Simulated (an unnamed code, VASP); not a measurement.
# Cross-check of GaN between VASP and the unnamed code

Wanted: the spread between two codes on one cell, functional and k mesh. The cell is taken from a series of runs on this material, whose earlier steps may have relaxed, scaled, displaced or heated it; both programs get it as it stands.

Method: plane waves, with VASP 6.6.1 beside it; PBE, in the unnamed code.

## 1. Starting point

It takes space group R3m (No. 160, trigonal). The conventional cell has a = 3.184 Å, b = 3.184 Å, c = 7.912 Å, α = 90.00°, β = 90.00°, γ = 120.00°. Nearest to N lie 4 Ga at 1.96 to 1.97 Å. Ga has 4 N at 1.96 to 1.97 Å nearest. Farther neighbours and most contacts between anions are not listed.

## 2. The unnamed code: zone-centre phonons, PBE

The unnamed code runs on its PAW soft_1 files.

Second derivatives magnify differences that forces hide, and they need a tight electronic threshold.

input.yaml

```yaml
crystal:
  lattice:
    - [0.0215170188, 2.2731869877, 2.2731869877]
    - [2.2731869877, 0.0215170188, 2.2731869877]
    - [2.2731869877, 2.2731869877, 0.0215170188]
  atoms:
    - { symbol: "N", position: [0.2493179201, 0.2493179201, 0.2493179201] }
    - { symbol: Ga, position: [0.0006820799, 0.0006820799, 0.0006820799] }
kpoints:
  mp_grid: { grid: [16, 16, 16] }
hamiltonian:
  xc: pbe
  pseudopotentials: { kind: paw, paw: { folder: soft_1 } }
scf:
  occupations: { method: fixed }
output:
  eigenvalues: true
phonons:
  method: dfpt
  dielectric: true
  rigid_motions: translations
```

Launch:

```console
$ dft run input.yaml --threads 4 --pin off --max-ram 10240MiB --backend cpu --events-out ev --progress --plain --runs-dir out
```

Numbers of over 12 decimals in the logs are rounded to 6 here.

Log:

```text
Engine: dft, aarch64-unknown-linux-gnu
Pseudopotentials: kind: paw
Pseudopotential: N, paw, valence charge 5, recommended cutoff 420 eV (normal), soft_1/N.paw
Pseudopotential: Ga, paw, valence charge 13, recommended cutoff 420 eV (normal), soft_1/Ga.paw
Functional definition: PBE
  parameter kappa = 0.804
  parameter beta = 0.066725
  exchange = pbe_x(kappa = kappa, mu = beta*pi^2/3)
  correlation = pbe_c(beta = beta)
Crystal: 2 atoms, lattice volume = 23.159 Å³
Basis set: ecut = 420 eV, 459 PW (Γ), exchange–correlation on 48×48×48 points (8 copies of the dense FFT grid, shifted against one another)
Bands: 13, of which v1, the nominal top of the filled ones, is band 9 counted from 1 (8 counted from 0)
Symmetry: 6 space group operations
k-points: 1098 of 4096 (irreducible under 2 space group operations, time reversal used)
Non-local potential: N, projectors of the file, l = 0: 2, l = 1: 2, l = 2: 1
Non-local potential: Ga, projectors of the file, l = 0: 2, l = 1: 2, l = 2: 3, l = 3: 1
PAW form: soft (Blöchl's): semilocal exchange-correlation on the pseudo side does not see the compensation charge
PAW one-centre angular grid: N, 110 points (default); XC on 64 Gauss nodes
PAW one-centre angular grid: Ga, 590 points (default); XC on 64 Gauss nodes
Initial density: superposition of atomic densities (chi_scale 0.1, normalization cell, long waves kept (reshape's long-wave potential 0.00 eV rms))
Initial wavefunctions: pseudopotential atomic-orbital guess
Functional: x = pbe(κ = 0.804, μ = 0.219515), c = pbe(β = 0.066725)
SCF iter   1: F=—  HF=-4168.569762 eV  |F-HF|=—  |Δ(HF+E_count)|=         —  Δρ=1.10e-1  dr2=2.47e0  ethr=3.10e-3  ⟨swp⟩=4.0  Hψ=62877  notcnv=0  defer=1829
preconditioner: auto → none  [insulator: Δε(μ)=2.449 eV  Ē_g=19.016 eV  n_scr=8 (ndim 8)  ℏωp=32.7 eV  f_vac=0.000  ε∞_Penn≈4.0]
SCF iter   2: F=—  HF=-4168.037261 eV  |F-HF|=—  |Δ(HF+E_count)|=   5.33e-1  Δρ=6.12e-2  dr2=5.39e-1  ethr=3.10e-3  ⟨swp⟩=2.1  Hψ=36388  notcnv=0  defer=251
SCF iter   3: F=—  HF=-4167.912337 eV  |F-HF|=—  |Δ(HF+E_count)|=   1.25e-1  Δρ=2.03e-2  dr2=4.70e-2  ethr=2.99e-3  ⟨swp⟩=2.0  Hψ=20062  notcnv=0  defer=2194
SCF iter   4: F=—  HF=-4167.909633 eV  |F-HF|=—  |Δ(HF+E_count)|=   2.70e-3  Δρ=7.90e-3  dr2=6.46e-3  ethr=2.61e-4  ⟨swp⟩=2.0  Hψ=28573  notcnv=0  defer=2196
SCF iter   5: F=—  HF=-4167.906847 eV  |F-HF|=—  |Δ(HF+E_count)|=   2.79e-3  Δρ=7.91e-4  dr2=6.59e-5  ethr=3.59e-5  ⟨swp⟩=2.0  Hψ=25841  notcnv=0  defer=2196
SCF iter   6: F=—  HF=-4167.906884 eV  |F-HF|=—  |Δ(HF+E_count)|=   3.73e-5  Δρ=2.38e-4  dr2=7.16e-6  ethr=3.66e-7  ⟨swp⟩=2.0  Hψ=25978  notcnv=0  defer=2186
SCF iter   7: F=—  HF=-4167.906884 eV  |F-HF|=—  |Δ(HF+E_count)|=   2.06e-7  Δρ=2.28e-5  dr2=5.88e-8  ethr=3.98e-8  ⟨swp⟩=2.8  Hψ=23111  notcnv=0
SCF iter   8: F=—  HF=-4167.906884 eV  |F-HF|=—  |Δ(HF+E_count)|=   2.74e-9  Δρ=1.38e-6  dr2=3.56e-10  ethr=3.27e-10  ⟨swp⟩=2.3  Hψ=20376  notcnv=0
SCF iter   9: F=-4167.906884 eV  HF=-4167.906884 eV  |F-HF|=1.00e-11  |Δ(HF+E_count)|=  1.02e-10  Δρ=2.70e-7  dr2=1.54e-11  ethr=1.00e-12  ⟨swp⟩=5.8  Hψ=66031  notcnv=0
SCF 1 converged in 9 iterations: F = -4167.906884 eV  dr2 = 1.54e-11
  greatest PAW one-centre occupation: 0.995 electrons in one spin orbital (limit 2), on the Ga atom at site 1 (counted from 0), in its partial waves of l = 2
NSCF: frozen V_eff on 5 k-points
DFPT response loops at Γ: preconditioner auto → none (the input reference at scf.mixing.eps_inf says where Resta's filter doesn't serve); β = 0.50; Broyden in place of MSR1
── the response to a field inside a basis, on 16×16×16 k-points: an SCF that follows is theirs, and a resumed run solves both again ──
Bands: 10, of which v1, the nominal top of the filled ones, is band 9 counted from 1 (8 counted from 0)
k-points: 408 of 4096 (time reversal used)
Initial density: handed on by an earlier stage of this run
Initial wavefunctions: pseudopotential atomic-orbital guess (no wavefunctions were taken with the density)
Eigensolver: Dense (408 Hₖ)
SCF iter   1: F=—  HF=-4167.907942 eV  |F-HF|=—  |Δ(HF+E_count)|=         —  Δρ=4.22e-4  dr2=1.14e-5  ethr=1.00e-1
preconditioner: auto → none  [insulator: Δε(μ)=1.750 eV  Ē_g=15.166 eV  n_scr=8 (ndim 8)  ℏωp=32.7 eV  f_vac=0.001  ε∞_Penn≈5.7]
SCF iter   2: F=—  HF=-4167.907945 eV  |F-HF|=—  |Δ(HF+E_count)|=   2.31e-6  Δρ=2.81e-4  dr2=6.62e-6  ethr=6.31e-8
SCF iter   3: F=—  HF=-4167.907948 eV  |F-HF|=—  |Δ(HF+E_count)|=   3.20e-6  Δρ=9.52e-5  dr2=2.09e-6  ethr=3.68e-8
SCF iter   4: F=-4167.907946 eV  HF=-4167.907946 eV  |F-HF|=3.59e-8  |Δ(HF+E_count)|=   1.35e-6  Δρ=1.91e-5  dr2=6.12e-8  ethr=1.16e-8
SCF 1 converged in 4 iterations: F = -4167.907946 eV  dr2 = 6.12e-8
DFPT response loops at Γ: mixed as the last ones told, above
SCF converged after 9 iterations
Free energy (F): -4167.906884 eV
Harris-Foulkes:  -4167.906884 eV  (|F-HF|=1.00e-11)
Internal energy: -4167.906884 eV  (E = F + TS)
E sigma→0 (E₀):  -4167.906884 eV
Fermi energy:    9.491378 eV
--- Per-component energies (eV) ---
  E_band       = -8.666042
  E_kinetic    = 240.348826
  E_local      = -1423.659503  (includes V_loc(G=0)·N_el)
  E_nonlocal   = -54.781404
  E_hartree    = 898.028016
  E_xc         = -122.184584
  E_vxc        = -130.758009  (∫ρ·V_xc dr)
  E_paw        = -2124.450652  (= ΣΔE_a)
  E_vpaw       = -435.872812  (= ΣTr[D̂ρ^β])
  E_aug_tail   = 0.000778  (compensation charges beyond the density's cutoff)
  E_ewald      = -1581.208361
  E_smearing   = -0.000000  (= −TS)
  E_closure    = -0.000000  (closes the sum)
  Σ components = -4167.906884   (vs F -4167.906884, Δ=0.00e0)
--- Band table (eV; the first three rows and the last of 1098) ---
  k-point 0: bands = [... 5 lower, -3.7094, 9.3983, 9.4914, 9.4914, 11.0980, 19.5019, 19.8108, 19.8108]
  k-point 1: bands = [... 5 lower, -3.7099, 8.9537, 9.3678, 9.4485, 11.5314, 19.4899, 19.6676, 19.8748]
  k-point 2: bands = [... 5 lower, -3.7108, 7.9553, 9.2485, 9.3294, 12.2517, 19.0396, 19.7920, 20.0285]
  k-point 1097: bands = [... 5 lower, -2.4990, 2.4498, 8.5714, 8.5714, 14.1478, 18.0668, 19.9158, 19.9158]
--- Phonons (Γ-DFPT): 2 representative perturbations + reference, on 1098 of 4096 k-points (Σ response iterations 6) ---
  k mesh reduced under 2 symmetry operations, with k and −k counted as one. Each operation leaves every solved perturbation unchanged. A smaller set is not considered because the run solves the response to a homogeneous field
  ASR residual: 1.452e-4 → 0.000e0 eV/Å²; symmetrization residual: 1.517e-6 eV/Å²
  ASR residual per site (eV/Å²): 1.45e-4 5.39e-5
  Γ frequencies (cm⁻¹): 0.00 0.00 0.00 522.39 531.14 531.14
  ε∞ (high-frequency dielectric tensor):
        6.040692     0.036285     0.036285
        0.036285     6.040692     0.036285
        0.036285     0.036285     6.040692
  ε⁰ (static dielectric tensor: ions relaxed, cell fixed):
       10.722860     0.123859     0.123859
        0.123859    10.722860     0.123859
        0.123859     0.123859    10.722860
  ε⁰ − ε∞ (ionic part):
        4.682168     0.087573     0.087573
        0.087573     4.682168     0.087573
        0.087573     0.087573     4.682168
  softest optical mode at Γ: 522.39 cm⁻¹; the repairs (sum rule, projections) moved no ω² at Γ by more than (1.75 cm⁻¹)²
  Born effective charges Z* (e; rows j = field, columns β = displacement):
    site 0:
        -2.67749   -0.01001   -0.01001
        -0.01001   -2.67749   -0.01001
        -0.01001   -0.01001   -2.67749
    site 1:
         2.67749    0.01001    0.01001
         0.01001    2.67749    0.01001
         0.01001    0.01001    2.67749
  Z* charge neutrality: 3.946e-4 e pre-enforcement
  solved inside a basis spanned on kpoints, on 16×16×16 k-points, its susceptibility summed on 20×20×20: ε∞ is read to err by 1.7e-2, Z* by 1.4e-2 e (field_mesh: kpoints solves on kpoints); Z* is corrected for what the basis lacks
  optical modes at Γ without the LO–TO term, one row a degenerate level:
      ω (cm⁻¹)  modes    IR ((D/Å)²/amu)
        522.39      1            14.3929
        531.14      2            28.1486
  optical modes at Γ + LO–TO along q̂ = [1.0000, 0.0000, 0.0000]:
      ω (cm⁻¹)  modes    IR ((D/Å)²/amu)
        525.28      1            14.2911
        531.14      1            14.0743
        703.75      1            14.1761
  optical modes at Γ + LO–TO along q̂ = [0.0000, 1.0000, 0.0000]:
      ω (cm⁻¹)  modes    IR ((D/Å)²/amu)
        525.28      1            14.2911
        531.14      1            14.0743
        703.75      1            14.1761
  optical modes at Γ + LO–TO along q̂ = [0.0000, 0.0000, 1.0000]:
      ω (cm⁻¹)  modes    IR ((D/Å)²/amu)
        525.28      1            14.2911
        531.14      1            14.0743
        703.75      1            14.1761
```

Elapsed: 51 s, on 4 threads of Arm Neoverse V2, shared host; peak memory 1.5 GiB.

In the SCF lines HF is the Harris–Foulkes energy and dr2 the Hartree energy of the density residual, in eV; the loop may stop once dr2 is under the threshold and the program's other checks hold. Hψ counts applications of the Hamiltonian.

(Continued in part 2 of 2.)

[Lines on the potential files, build, host, timing and source positions are cut from VASP's logs without a mark.]

[Logs are printed without paths, hosts, clocks, repeated set-up lines and the standing remarks that a program may print on its own settings, such as how far it seeks lower states.]

[Hosts, paths, dates, database ids (printed as entryN), source tags and the programs' standing remarks are cut or masked in the printed files.]

[VASP runs that did not converge can be left out without a line of their own.]
